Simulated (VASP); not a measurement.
# TeAs (R-3m) in VASP: single point with r2SCAN

Aim: the single point of TeAs with r2SCAN.

All numbers are computed with VASP 6.6.1; they aren't measurements. Logs are shortened: lines on timing, memory, paths and dates and some standing lists are left out, and cuts for length are marked.

**1. The cell of the first run**

It takes space group R-3m (No. 166, trigonal). Conventional cell: a = 4.091 Å, b = 4.091 Å, c = 10.822 Å, α = 90.00°, β = 90.00°, γ = 120.00°. Te (site symmetry -3m) has 6 As at 2.97 Å within 3.9 Å. Within 3.9 Å of As (site symmetry -3m) lie 6 Te at 2.97 Å.

**2. Single point, r2SCAN**

File POSCAR:

```
TeAs
1.0
    0.1542668613      3.0467705110      3.0467705110
    3.0467705110      0.1542668613      3.0467705110
    3.0467705110      3.0467705110      0.1542668613
Te As
1 1
Direct
    0.5000000000      0.5000000000      0.5000000000
    0.0000000000      0.0000000000      0.0000000000
```

File INCAR.step1:

```
PREC     = Accurate       # precision mode
ENCUT    = 520            # plane-wave cutoff, eV
ISMEAR   = 0              # smearing method
SIGMA    = 0.15           # smearing width, eV
LREAL    = F              # projectors in reciprocal space
LASPH    = T              # aspherical terms in the spheres
NELM     = 80             # most SCF steps
NBANDS   = 12             # bands
GGA      = PE             # functional
ALGO     = Normal         # electronic algorithm
EDIFF    = 1E-4           # SCF threshold, eV
LWAVE    = T              # write WAVECAR
LCHARG   = F              # write CHGCAR
```

File INCAR.step2:

```
PREC     = Accurate       # precision mode
ENCUT    = 520            # plane-wave cutoff, eV
EDIFF    = 1E-7           # SCF threshold, eV
ISMEAR   = 0              # smearing method
SIGMA    = 0.15           # smearing width, eV
LREAL    = F              # projectors in reciprocal space
LASPH    = T              # aspherical terms in the spheres
NELM     = 80             # most SCF steps
ALGO     = Normal         # electronic algorithm
ISIF     = 2              # what is computed and relaxed
LWAVE    = F              # write WAVECAR
LCHARG   = T              # write CHGCAR
METAGGA  = R2SCAN         # meta-GGA
LMIXTAU  = T            
LELF     = T              # ELF
LVHAR    = T            
NBANDS   = 12             # bands
ISTART   = 1
```

File KPOINTS:

```
regular mesh
0
Gamma
  16 16 16
```

Potentials or basis: VASP PAW PBE potentials, release 64 (Te, As).

The run is started by

```console
$ cat potpaw_PBE.64/Te/POTCAR potpaw_PBE.64/As/POTCAR > POTCAR
$ cp INCAR.step1 INCAR
$ mpirun -np 1 vasp_std > vasp.out
$ cp INCAR.step2 INCAR
$ mpirun -np 1 vasp_std > vasp.out
```

OUTCAR:

```text
PREC = Accurate
   ENCUT = 520
   EDIFF = 1E-7
   ISMEAR = 0
   LREAL = F
   LASPH = T
   NELM = 80
   ISIF = 2
   METAGGA = R2SCAN
   ISTART = 1

 ion  position               nearest neighbor table
   1  0.500  0.500  0.500-   2 2.97   2 2.97   2 2.97   2 2.97   2 2.97   2 2.97
   2  0.000  0.000  0.000-   1 2.97   1 2.97   1 2.97   1 2.97   1 2.97   1 2.97

  LATTYP: Found a trigonal (rhomboedric) cell.
 ALAT       =     4.3115448923
 COS(alpha) =     0.5499279885

  Lattice vectors:

 A1 = (   0.1542668613,   3.0467705110,   3.0467705110)
 A2 = (   3.0467705110,   0.1542668613,   3.0467705110)
 A3 = (   3.0467705110,   3.0467705110,   0.1542668613)

Analysis of symmetry for initial positions (statically):
=====================================================================
 Subroutine PRICEL returns:
 Original cell was already a primitive cell.

 Routine SETGRP: Setting up the symmetry group for a
 trigonal (rhombohedral) supercell.

 Subroutine GETGRP returns: Found 12 space group operations
 (whereof 12 operations were pure point group operations)
 out of a pool of 12 trial point group operations.

The static configuration has the point symmetry D_3d.

Analysis of symmetry for dynamics (positions and initial velocities):
=====================================================================
 Subroutine PRICEL returns:
 Original cell was already a primitive cell.

 Routine SETGRP: Setting up the symmetry group for a
 trigonal (rhombohedral) supercell.

 Subroutine GETGRP returns: Found 12 space group operations
 (whereof 12 operations were pure point group operations)
 out of a pool of 12 trial point group operations.

The dynamic configuration has the point symmetry D_3d.

 Subroutine INISYM returns: Found 12 space group operations
 (whereof 12 operations are pure point group operations),
 and found     1 'primitive' translations

----------------------------------------------------------------------------------------

                                     Primitive cell

  volume of cell :      52.2728

  direct lattice vectors                    reciprocal lattice vectors
     0.154266861  3.046770511  3.046770511    -0.177128793  0.168592465  0.168592465
     3.046770511  0.154266861  3.046770511     0.168592465 -0.177128793  0.168592465
     3.046770511  3.046770511  0.154266861     0.168592465  0.168592465 -0.177128793

  length of vectors
     4.311544892  4.311544892  4.311544892     0.297020955  0.297020955  0.297020955

  position of ions in fractional coordinates (direct lattice)
     0.500000000  0.500000000  0.500000000
     0.000000000  0.000000000  0.000000000

  ion indices of the primitive-cell ions
   primitive index   ion index
                 1           1
                 2           2

----------------------------------------------------------------------------------------

 KPOINTS: regular mesh

Automatic generation of k-mesh.
 Grid dimensions read from file:
 generate k-points for:   16   16   16

 Generating k-lattice:

  Cartesian coordinates                     Fractional coordinates (reciprocal lattice)
    -0.011070550  0.010537029  0.010537029     0.062500000  0.000000000 -0.000000000
     0.010537029 -0.011070550  0.010537029     0.000000000  0.062500000 -0.000000000
     0.010537029  0.010537029 -0.011070550     0.000000000  0.000000000  0.062500000

  Length of vectors
     0.018563810  0.018563810  0.018563810

  Shift w.r.t. Gamma in fractional coordinates (k-lattice)
     0.000000000  0.000000000  0.000000000

 Subroutine IBZKPT returns following result:
 ===========================================

 Found    417 irreducible k-points:

 Following reciprocal coordinates:
            Coordinates               Weight
  0.000000  0.000000  0.000000      1.000000
  0.062500  0.000000  0.000000      6.000000
  0.125000  0.000000  0.000000      6.000000
  0.187500  0.000000  0.000000      6.000000
  0.250000  0.000000  0.000000      6.000000
  0.312500  0.000000  0.000000      6.000000
[... 16 lines left out ...]
 -0.125000  0.062500  0.000000     12.000000
 -0.062500  0.062500  0.000000      6.000000
 [... further k-points ...]
   k-points           NKPTS =    417   k-points in BZ     NKDIM =    417   number of bands    NBANDS=     12
   number of dos      NEDOS =    301   number of ions     NIONS =      2
   total plane-waves  NPLWV =  32768
   dimension x,y,z NGX =    32 NGY =   32 NGZ =   32
   dimension x,y,z NGXF=    64 NGYF=   64 NGZF=   64
   ions per type =               1   1
   NGX,Y,Z   is equivalent  to a cutoff of  12.34, 12.34, 12.34 a.u.
   NGXF,Y,Z  is equivalent  to a cutoff of  24.68, 24.68, 24.68 a.u.
 SYSTEM =  unknown system
   PREC   = accura    normal or accurate (medium, high low for compatibility)
   ISTART =      1    job   : 0-new  1-cont  2-samecut
   ICHARG =      0    charge: 1-file 2-atom 10-const
   ISPIN  =      1    spin polarized calculation?
   LNONCOLLINEAR =      F non collinear calculations
   LSORBIT =      F    spin-orbit coupling
   LASPH  =      T    aspherical Exc in radial PAW
   ENCUT  =  520.0 eV  38.22 Ry    6.18 a.u.   8.02  8.02  8.02*2*pi/ulx,y,z
   NELM   =     80;   NELMIN=  2; NELMDL=  0     # of ELM steps
   EDIFF  = 0.1E-06   stopping-criterion for ELM
   LREAL  =      F    real-space projection
   EDIFFG = 0.1E-05   stopping-criterion for IOM
   NSW    =      0    number of steps for IOM
   IBRION =     -1    ionic relax: 0-MD 1-quasi-New 2-CG
   NFREE  =      0    steps in history (QN), initial steepest desc. (CG)
   ISIF   =      2    stress and relaxation
   ISYM   =      2    0-nonsym 1-usesym 2-fastsym
   POTIM  = 0.5000    time-step for ionic-motion
   TEBEG  =    0.0;   TEEND  =   0.0 temperature during run
   PSTRESS=    0.0 pullay stress
   NELECT =      11.0000    total number of electrons
   NUPDOWN=      -1.0000    fix difference up-down
   EMIN   =  10.00;   EMAX   =-10.00  energy-range for DOS
   EFERMI =   0.00;   METHOD = LEGACY
   ISMEAR =     0;   SIGMA  =   0.15  broadening in eV -4-tet -1-fermi 0-gaus
   EFERMI_NEDOS =   21; number of points for ismear=-14 and -15
   IALGO  =     38    algorithm
   IMIX   =      4    mixing-type and parameters
     AMIX     =   0.40;   BMIX     =  1.00
     AMIX_MAG =   1.60;   BMIX_MAG =  1.00
  volume/ion in A,a.u.               =      26.14       176.38
  Fermi-wavevector in a.u.,A,eV,Ry     =   0.973749  1.840120 12.900881  0.948188
  Thomas-Fermi vector in A             =   2.104154
   LORBIT       =      0    0 simple, 1 ext, 2 COOP (PROOUT), +10 PAW based schemes
   METAGGA = R2SCAN    functional components
   LHFCALC =     F    Hartree Fock is set to
   AEXX    =    0.0000 exact exchange contribution
   IVDW    =     0    specifies the selected vdW correction
   LEPSILON=     F    determine dielectric tensor
   LRPA    =     F    only Hartree local field effects (RPA)
 non-spin polarized calculation
 Gauss-broadening in eV      SIGMA  =   0.15
  energy-cutoff  :      520.00
  volume of cell :       52.27
 maximum number of plane-waves:      1426
   NGX = 15   NGY = 15   NGZ = 15

 number of electron      11.0000000 magnetization

 Free energy of the ion-electron system (eV)
  ---------------------------------------------------
  ext. energy  EPLUGINS =         0.00000000
  ---------------------------------------------------
  free energy    TOTEN  =       -39.81318388 eV

  energy without entropy =      -39.80163869  energy(sigma->0) =      -39.80741128

 E-fermi :   6.2464     XC(G=0): -10.2570

 val. band max:        6.2458212271   @ k =   0.4375   0.4375   0.3750
 cond. band min:       6.2505112914   @ k =  -0.1875   0.1875   0.0625
 fundamental gap:      0.0046900643
 Fermi energy:         6.2464473038

 k-point     1 :       0.0000    0.0000    0.0000
  band No.  band energies     occupation
      1      -8.5589      2.00000
      2      -0.9178      2.00000
      3       2.8880      2.00000
      4       3.8100      2.00000
      5       3.8100      2.00000
      6       8.5975      0.00000
      7       8.5975      0.00000
      8       9.0480      0.00000
      9      11.1036      0.00000
     10      12.0191      0.00000
     11      12.0191      0.00000
     12      13.6796      0.00000

 k-point     2 :       0.0625    0.0000    0.0000
  band No.  band energies     occupation
      1      -8.5126      2.00000
      2      -1.0682      2.00000
      3       2.9270      2.00000
      4       3.8137      2.00000
      5       3.8464      2.00000
      6       8.4102      0.00000
      7       8.4330      0.00000
      8       8.8334      0.00000
      9      11.2142      0.00000
     10      11.9300      0.00000
     11      12.1192      0.00000
     12      13.9517      0.00000

 k-point     3 :       0.1250    0.0000    0.0000
  band No.  band energies     occupation
      1      -8.3739      2.00000
      2      -1.4807      2.00000
      3       3.0209      2.00000
      4       3.8283      2.00000
      5       3.9519      2.00000
      6       7.9435      0.00000
      7       7.9840      0.00000
      8       8.3411      0.00000
      9      11.5374      0.00000
     10      11.8055      0.00000
     11      12.4151      0.00000
     12      14.6726      0.00000

 k-point     4 :       0.1875    0.0000    0.0000
  band No.  band energies     occupation
      1      -8.1442      2.00000
      2      -2.0738      2.00000
      3       3.1383      2.00000
      4       3.8625      2.00000
      5       4.1094      2.00000
      6       7.3553      0.00000
      7       7.3584      0.00000
      8       7.7793      0.00000
      9      11.8086      0.00000
     10      12.0734      0.00000
     11      12.8960      0.00000
     12      15.6821      0.00000

 k-point     5 :       0.2500    0.0000    0.0000
  band No.  band energies     occupation
      1      -7.8256      2.00000
      2      -2.7713      2.00000
      3       3.2771      2.00000
      4       3.9279      2.00000
      5       4.2940      2.00000
      6       6.6813      0.00004
      7       6.7483      0.00000
      8       7.2268      0.00000
      9      12.0399      0.00000
     10      12.7736      0.00000
     11      13.5480      0.00000
     12      16.8723      0.00000
[... 228 lines left out ...]
      1      -7.6563      2.00000
      2      -3.0342      2.00000
      3       3.0343      2.00000
      4       3.9498      2.00000
      5       4.6446      2.00000
      6       5.8880      1.99927
      7       6.1623      1.57255
      8       8.0332      0.00000
      9      11.8579      0.00000
     10      12.8880      0.00000
     11      14.5151      0.00000
     12      16.3845      0.00000

 k-point    22 :      -0.1875    0.0625    0.0000
  band No.  band energies     occupation
      1      -8.0036      2.00000
      2      -2.3353      2.00000
      3       2.9741      2.00000
      4       3.8125      2.00000
      5       4.4336      2.00000
      6       6.5857      0.00138
      7       6.7416      0.00000
      8       8.4819      0.00000
      9      11.5918      0.00000
     10      12.2119      0.00000
     11      13.6761      0.00000
     12      15.3158      0.00000

 k-point    23 :      -0.1250    0.0625    0.0000
  band No.  band energies     occupation
      1      -8.2637      2.00000
      2      -1.7282      2.00000
      3       2.9422      2.00000
      4       3.7355      2.00000
      5       4.2186      2.00000
      6       7.3138      0.00000
      7       7.3700      0.00000
      8       8.8136      0.00000
      9      11.5423      0.00000
     10      11.7179      0.00000
     11      12.9756      0.00000
     12      14.4752      0.00000

 k-point    24 :      -0.0625    0.0625    0.0000
  band No.  band energies     occupation
      1      -8.4339      2.00000
      2      -1.2821      2.00000
      3       2.9272      2.00000
      4       3.7340      2.00000
      5       4.0147      2.00000
      6       7.9478      0.00000
      7       8.0387      0.00000
      8       8.9014      0.00000
      9      11.3765      0.00000
     10      11.7080      0.00000
     11      12.4373      0.00000
     12      14.0104      0.00000

 [... further k-points ...]

------------------------ aborting loop because EDIFF is reached ----------------------------------------

  FORCE on cell =-STRESS in cart. coord.  units (eV):
  Direction    XX          YY          ZZ          XY          YZ          ZX
  --------------------------------------------------------------------------------------
  -------------------------------------------------------------------------------------
  Total       -0.4352734     -0.4352734     -0.4352734     -0.2608752     -0.2608752     -0.2608752
  in kB      -13.3412720    -13.3412720    -13.3412720     -7.9959084     -7.9959084     -7.9959084
  external PRESSURE =     -13.3412720 kB  Pullay stress =       0.0000000 kB

 VOLUME and BASIS-vectors are now :
 -----------------------------------------------------------------------------
  energy-cutoff  :      520.00
  volume of cell :       52.27
      direct lattice vectors                 reciprocal lattice vectors
     0.154266861  3.046770511  3.046770511    -0.177128793  0.168592465  0.168592465
     3.046770511  0.154266861  3.046770511     0.168592465 -0.177128793  0.168592465
     3.046770511  3.046770511  0.154266861     0.168592465  0.168592465 -0.177128793

 POSITION                                       TOTAL-FORCE (eV/Angst)
 -----------------------------------------------------------------------------------
      3.12390      3.12390      3.12390         0.000000      0.000000     -0.000000
      0.00000      0.00000      0.00000        -0.000000     -0.000000      0.000000
 -----------------------------------------------------------------------------------
    total drift:                                0.000000     -0.000000     -0.000000

  FREE ENERGIE OF THE ION-ELECTRON SYSTEM (eV)
  ---------------------------------------------------
  free  energy   TOTEN  =       -39.8131838760 eV

  energy  without entropy=      -39.8016386924  energy(sigma->0) =      -39.80741128
```

Wall time 14 min (1 thread of Intel Xeon 8259CL, shared host); peak memory 0.42 GiB.

Results:

| Property | Result |
| --- | --- |
| Free energy | -39.8132 eV |
| Pressure | -1.3 GPa |
| Band gap on the k mesh | zero (an odd number of electrons rules out a gap without spin polarisation) |

Stress tensor (GPa, compression positive):
```
-1.33 -0.80 -0.80
-0.80 -1.33 -0.80
-0.80 -0.80 -1.33
```

Caveat: the PAW data sets were made with another functional, which shifts forces and pressure a little; spin-orbit coupling is left out, which moves the levels of the heavy elements.
